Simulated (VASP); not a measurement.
# CrSBr: the band gap up a ladder of functionals, part 2 of 11

How does the gap of CrSBr depend on the functional? The start is a computed cell from the Materials Project.

VASP 6.6.1, plane waves and PAW; the level of theory is named at each step.

So far. Step 2 (Magnetic order: ferromagnetic): The run ends ferromagnetic with a largest moment of 3.17 μB, and the mesh shows a gap of 0.82 eV.

## (3) Magnetic order: antiferromagnetic within the cell

This step: PBEsol, DFT+U (Cr d 4 eV), spin-polarised from an antiferromagnetic start; plane waves and PAW (Cr_pv, S, Br) (VASP 6.6.1).

Next, a pattern with opposite moments.

The input, INCAR:

```
SYSTEM = CrSBr
PREC = Accurate
ENCUT = 400
EDIFF = 1E-06
NELM = 100
ISMEAR = -1
SIGMA = 0.05
LREAL = .FALSE.
ALGO = Normal
GGA = PS
NBANDS = 34
ISPIN = 2
MAGMOM = 3 -3 0 0 0 0
LDAU = .TRUE.
LDAUTYPE = 2
LDAUL = 2 -1 -1
LDAUU = 4 0 0
LDAUJ = 0 0 0
LDAUPRINT = 1
LASPH = .TRUE.
LMAXMIX = 4
LORBIT = 11
LWAVE = .FALSE.
LCHARG = .FALSE.
KPAR = 8
ISIF = 2
```

The input, POSCAR:

```
CrSBr
1.0
    3.5404561400      0.0000000000      0.0000000000
    0.0000000000      4.7554718500      0.0000000000
    0.0000000000      0.0000000000      8.3940423500
Cr S Br
2 2 2
Direct
    0.5000000000      0.0000000000      0.8787434000
    0.0000000000      0.5000000000      0.1212566000
    0.5000000000      0.5000000000      0.9295014300
    0.0000000000      0.0000000000      0.0704985700
    0.0000000000      0.0000000000      0.6659578600
    0.5000000000      0.5000000000      0.3340421400
```

The input, KPOINTS:

```
Automatic mesh
0
Gamma
6 5 3
0 0 0
```

The projector-augmented-wave data sets are Cr_pv, S and Br (PBE family, release 64).

Started as:

```bash
> mpirun -np 8 vasp_std
```

Numbers of over 12 decimals in the logs are rounded to 6 here.

The log of the run:

```text
[banner, memory and clock lines left out]
running    8 mpi-ranks, on    1 nodes
 distrk:  each k-point on    1 cores,    8 groups
 distr:  one band on    1 cores,    1 groups

 POSCAR found type information on POSCAR CrS Br
 POSCAR found :  3 types and       6 ions
 [... a notice as in an earlier step ...]

 [... a notice as in an earlier step ...]

 LDA part: xc-table for (Slater+PW92), standard interpolation
 POSCAR, INCAR and KPOINTS ok, starting setup
 FFT: planning ... GRIDC
 FFT: planning ... GRID_SOFT
 FFT: planning ... GRID
 WAVECAR not read
 entering main loop
       N       E                     dE             d eps       ncg     rms          rms(c)
DAV:   1     0.414086264546E+03    0.41409E+03   -0.22075E+04  3648   0.113E+03
DAV:   2     0.535746615782E+01   -0.40873E+03   -0.38882E+03  3588   0.323E+02
DAV:   3    -0.324189009685E+02   -0.37776E+02   -0.36931E+02  3996   0.973E+01
DAV:   4    -0.334529604110E+02   -0.10341E+01   -0.10303E+01  3904   0.161E+01
DAV:   5    -0.334782014872E+02   -0.25241E-01   -0.25231E-01  4516   0.257E+00    0.202E+01
DAV:   6    -0.332838032011E+02    0.19440E+00   -0.45723E+01  3680   0.537E+01    0.200E+01
DAV:   7    -0.321566294183E+02    0.11272E+01   -0.92773E+00  3846   0.361E+01    0.777E+00
DAV:   8    -0.323300161137E+02   -0.17339E+00   -0.10810E+00  3462   0.491E+00    0.421E+00
DAV:   9    -0.323446639910E+02   -0.14648E-01   -0.12915E-01  4174   0.433E+00    0.991E-01
DAV:  10    -0.323547402102E+02   -0.10076E-01   -0.48615E-02  3732   0.158E+00    0.337E-01
DAV:  11    -0.323559091519E+02   -0.11689E-02   -0.18282E-03  4576   0.268E-01    0.163E-01
DAV:  12    -0.323561061633E+02   -0.19701E-03   -0.40848E-04  4024   0.178E-01    0.891E-02
DAV:  13    -0.323561791991E+02   -0.73036E-04   -0.13463E-04  3984   0.791E-02    0.424E-02
DAV:  14    -0.323562016571E+02   -0.22458E-04   -0.28149E-05  3856   0.358E-02    0.207E-02
DAV:  15    -0.323562073825E+02   -0.57253E-05   -0.72637E-06  3670   0.139E-02    0.992E-03
DAV:  16    -0.323562095765E+02   -0.21940E-05   -0.25687E-06  3344   0.117E-02    0.377E-03
DAV:  17    -0.323562101690E+02   -0.59251E-06   -0.64320E-07  1922   0.609E-03
   1 F= -.32356210E+02 E0= -.32356205E+02  d E =-.103873E-04  mag=     0.0000
```

Run time: 13 s. Hardware: 8 MPI ranks of Intel Xeon 6975P-C (Granite Rapids), shared host; peak memory 2.6 GiB.

Parts of OUTCAR (step 3):

```text
 Found     24 irreducible k-points:

   k-points           NKPTS =     24   k-points in BZ     NKDIM =     24   number of bands    NBANDS=     34

   NELECT =      50.0000    total number of electrons

atom =   1  type =  1  l = 2

 onsite density matrix

spin component  1

  0.9244  0.0000  0.0000  0.0000  0.0000
  0.0000  0.9198  0.0000  0.0000  0.0000
  0.0000  0.0000  0.7859  0.0000 -0.2325
  0.0000  0.0000  0.0000  0.3958  0.0000
  0.0000  0.0000 -0.2325  0.0000  0.5225

spin component  2

  0.0310  0.0000  0.0000  0.0000  0.0000
  0.0000  0.0336  0.0000  0.0000  0.0000
  0.0000  0.0000  0.0680  0.0000  0.0622
  0.0000  0.0000  0.0000  0.2036  0.0000
  0.0000  0.0000  0.0622  0.0000  0.1469

 occupancies and eigenvectors

  o =  0.0310  v =  0.0000  0.0000  0.0000  0.0000  0.0000  1.0000  0.0000  0.0000  0.0000  0.0000      0.0000  0.0000  0.0000  0.0000  0.0000  0.0000  0.0000  0.0000  0.0000  0.0000
  o =  0.0336  v =  0.0000  0.0000  0.0000  0.0000  0.0000  0.0000  1.0000  0.0000  0.0000  0.0000      0.0000  0.0000  0.0000  0.0000  0.0000  0.0000  0.0000  0.0000  0.0000  0.0000
  o =  0.0338  v =  0.0000  0.0000  0.0000  0.0000  0.0000  0.0000  0.0000 -0.8763  0.0000  0.4817      0.0000  0.0000  0.0000  0.0000  0.0000  0.0000  0.0000  0.0000  0.0000  0.0000
  o =  0.1811  v =  0.0000  0.0000  0.0000  0.0000  0.0000  0.0000  0.0000 -0.4817  0.0000 -0.8763      0.0000  0.0000  0.0000  0.0000  0.0000  0.0000  0.0000  0.0000  0.0000  0.0000
  o =  0.2036  v =  0.0000  0.0000  0.0000  0.0000  0.0000  0.0000  0.0000  0.0000 -1.0000  0.0000      0.0000  0.0000  0.0000  0.0000  0.0000  0.0000  0.0000  0.0000  0.0000  0.0000
  o =  0.3870  v =  0.0000  0.0000 -0.5036  0.0000 -0.8640  0.0000  0.0000  0.0000  0.0000  0.0000      0.0000  0.0000  0.0000  0.0000  0.0000  0.0000  0.0000  0.0000  0.0000  0.0000
  o =  0.3958  v =  0.0000  0.0000  0.0000  1.0000  0.0000  0.0000  0.0000  0.0000  0.0000  0.0000      0.0000  0.0000  0.0000  0.0000  0.0000  0.0000  0.0000  0.0000  0.0000  0.0000
  o =  0.9198  v =  0.0000  1.0000  0.0000  0.0000  0.0000  0.0000  0.0000  0.0000  0.0000  0.0000      0.0000  0.0000  0.0000  0.0000  0.0000  0.0000  0.0000  0.0000  0.0000  0.0000
  o =  0.9215  v =  0.0000  0.0000 -0.8640  0.0000  0.5036  0.0000  0.0000  0.0000  0.0000  0.0000      0.0000  0.0000  0.0000  0.0000  0.0000  0.0000  0.0000  0.0000  0.0000  0.0000
  o =  0.9244  v =  1.0000  0.0000  0.0000  0.0000  0.0000  0.0000  0.0000  0.0000  0.0000  0.0000      0.0000  0.0000  0.0000  0.0000  0.0000  0.0000  0.0000  0.0000  0.0000  0.0000

atom =   2  type =  1  l = 2

 onsite density matrix

spin component  1

spin component  2

 occupancies and eigenvectors

  o =  0.0310  v =  1.0000  0.0000  0.0000  0.0000  0.0000  0.0000  0.0000  0.0000  0.0000  0.0000      0.0000  0.0000  0.0000  0.0000  0.0000  0.0000  0.0000  0.0000  0.0000  0.0000
  o =  0.0336  v =  0.0000  1.0000  0.0000  0.0000  0.0000  0.0000  0.0000  0.0000  0.0000  0.0000      0.0000  0.0000  0.0000  0.0000  0.0000  0.0000  0.0000  0.0000  0.0000  0.0000
  o =  0.0338  v =  0.0000  0.0000  0.8763 -0.0000 -0.4817  0.0000  0.0000  0.0000  0.0000  0.0000      0.0000  0.0000  0.0000  0.0000  0.0000  0.0000  0.0000  0.0000  0.0000  0.0000
  o =  0.1811  v =  0.0000  0.0000  0.4817  0.0000  0.8763  0.0000  0.0000  0.0000  0.0000  0.0000      0.0000  0.0000  0.0000  0.0000  0.0000  0.0000  0.0000  0.0000  0.0000  0.0000
  o =  0.2036  v =  0.0000  0.0000  0.0000 -1.0000  0.0000  0.0000  0.0000  0.0000  0.0000  0.0000      0.0000  0.0000  0.0000  0.0000  0.0000  0.0000  0.0000  0.0000  0.0000  0.0000
  o =  0.3870  v =  0.0000  0.0000  0.0000  0.0000  0.0000  0.0000  0.0000 -0.5036  0.0000 -0.8640      0.0000  0.0000  0.0000  0.0000  0.0000  0.0000  0.0000  0.0000  0.0000  0.0000
  o =  0.3958  v =  0.0000  0.0000  0.0000  0.0000  0.0000  0.0000  0.0000  0.0000  1.0000  0.0000      0.0000  0.0000  0.0000  0.0000  0.0000  0.0000  0.0000  0.0000  0.0000  0.0000
  o =  0.9198  v =  0.0000  0.0000  0.0000  0.0000  0.0000  0.0000  1.0000  0.0000  0.0000  0.0000      0.0000  0.0000  0.0000  0.0000  0.0000  0.0000  0.0000  0.0000  0.0000  0.0000
  o =  0.9215  v =  0.0000  0.0000  0.0000  0.0000  0.0000  0.0000  0.0000 -0.8640  0.0000  0.5036      0.0000  0.0000  0.0000  0.0000  0.0000  0.0000  0.0000  0.0000  0.0000  0.0000
  o =  0.9244  v =  0.0000  0.0000  0.0000  0.0000  0.0000  1.0000  0.0000  0.0000  0.0000  0.0000      0.0000  0.0000  0.0000  0.0000  0.0000  0.0000  0.0000  0.0000  0.0000  0.0000

 E-fermi :   2.7866

 spin component 1
 k-point     1 :       0.0000    0.0000    0.0000
  band No.  band energies     occupation
    ...
     21       0.8442      1.00000
     22       1.3911      1.00000
     23       1.7830      1.00000
     24       2.2917      0.99995
     25       2.3690      0.99976
     26       3.2849      0.00005
     27       4.8035      0.00000
     28       5.3172      0.00000
     29       5.7329      0.00000
     30       5.9142      0.00000
    ...

 k-point     2 :       0.1667    0.0000    0.0000
  band No.  band energies     occupation
    ...
     21       0.6242      1.00000
     22       1.2797      1.00000
     23       1.5959      1.00000
     24       1.7732      1.00000
     25       2.1908      0.99999
     26       3.3599      0.00001
     27       4.3639      0.00000
     28       5.7401      0.00000
     29       5.8315      0.00000
     30       5.8417      0.00000
    ...

 k-point     3 :       0.3333    0.0000    0.0000
  band No.  band energies     occupation
    ...
     21       0.8250      1.00000
     22       1.0505      1.00000
     23       1.0600      1.00000
     24       1.2494      1.00000
     25       1.8288      1.00000
     26       3.3320      0.00002
     27       4.4331      0.00000
     28       5.7341      0.00000
     29       5.7597      0.00000
     30       5.9250      0.00000
    ...

 k-point     4 :       0.5000    0.0000    0.0000
  band No.  band energies     occupation
    ...
     21       0.6299      1.00000
     22       0.7433      1.00000
     23       0.8211      1.00000
     24       1.1675      1.00000
     25       1.6189      1.00000
     26       3.2887      0.00004
     27       4.6817      0.00000
     28       5.6563      0.00000
     29       5.6897      0.00000
     30       5.7607      0.00000
    ...

  Total        0.0894255      0.8895204      0.3417436      0.0000000      0.0000000      0.0000000
  in kB        1.0137895     10.0842247      3.8742436      0.0000000      0.0000000      0.0000000
  external PRESSURE =       4.9907526 kB  Pullay stress =       0.0000000 kB

 POSITION                                       TOTAL-FORCE (eV/Angst)
 -----------------------------------------------------------------------------------
      1.77023      0.00000      7.37621         0.000000      0.000000     -0.241222
      0.00000      2.37774      1.01783         0.000000      0.000000      0.241222
      1.77023      2.37774      7.80227         0.000000      0.000000     -0.128746
      0.00000      0.00000      0.59177         0.000000      0.000000      0.128746
      0.00000      0.00000      5.59008         0.000000      0.000000      0.001124
      1.77023      2.37774      2.80396         0.000000      0.000000     -0.001124
 -----------------------------------------------------------------------------------
    total drift:                                0.000000      0.000000      0.000000

  FREE ENERGIE OF THE ION-ELECTRON SYSTEM (eV)
  ---------------------------------------------------
  free  energy   TOTEN  =       -32.3562101690 eV

  energy  without entropy=      -32.3561997817  energy(sigma->0) =      -32.35620498

 total charge
# of ion       s       p       d       tot
------------------------------------------
    1        0.280   6.278   4.007  10.565
    2        0.280   6.278   4.007  10.565
    3        1.324   2.419   0.000   3.743
    4        1.324   2.419   0.000   3.743
    5        1.606   3.234   0.019   4.859
    6        1.606   3.234   0.019   4.859
--------------------------------------------------
tot          6.420  23.863   8.052  38.334

 magnetization (x)
# of ion       s       p       d       tot
------------------------------------------
    1        0.022   0.028   3.057   3.106
    2       -0.022  -0.028  -3.057  -3.106
    3       -0.001   0.031   0.000   0.030
    4        0.001  -0.031   0.000  -0.030
    5       -0.001  -0.050   0.004  -0.047
    6        0.001   0.050  -0.004   0.047
--------------------------------------------------
tot          0.000   0.000  -0.000  -0.000

[... 8 parts as in an earlier step ...]

[... 4 further parts left out ...]
```

This step gave:

```
bands                          : 34
free energy (TOTEN)            : -32.36 eV
Fermi energy                   : 2.787 eV
pressure                       : 0.4991 GPa
conduction bottom at k         : 0, 0, 0.3333
gap on the k-mesh              : 0.9059 eV
least direct gap on the k-mesh : 0.9159 eV
```

Spin moment in the PAW sphere by atom:

```tsv
atom	spin moment in the PAW sphere (μB)
Cr1	3.11
Cr2	-3.11
S3	0.03
S4	-0.03
Br5	-0.05
Br6	0.05
```

Force by atom:

```tsv
atom	x (eV/Å)	y (eV/Å)	z (eV/Å)	size
Cr1	0.000	0.000	-0.241	0.241
Cr2	0.000	0.000	0.241	0.241
S3	0.000	0.000	-0.129	0.129
S4	0.000	0.000	0.129	0.129
Br5	0.000	0.000	0.001	0.001
Br6	0.000	0.000	-0.001	0.001
```

The energy lies +18.6 meV an atom from the first pattern. The run ends antiferromagnetic with a largest moment of 3.11 μB, and the mesh shows a gap of 0.91 eV.

[end of part 2 of 11]

[Lines on the potential files, build, host, timing and source positions are cut from VASP's logs without a mark.]

[Logs are printed without paths, hosts, clocks, repeated set-up lines and the standing remarks that a program may print on its own settings, such as how far it seeks lower states.]

[Hosts, paths, dates, database ids (printed as entryN), source tags and the programs' standing remarks are cut or masked in the printed files.]

[A measured line is paired with the nearest computed mode of its activity, which favours agreement.]

[In band tables of VASP the shares of atoms and orbitals are scaled to a sum of 1 inside the atoms' spheres.]
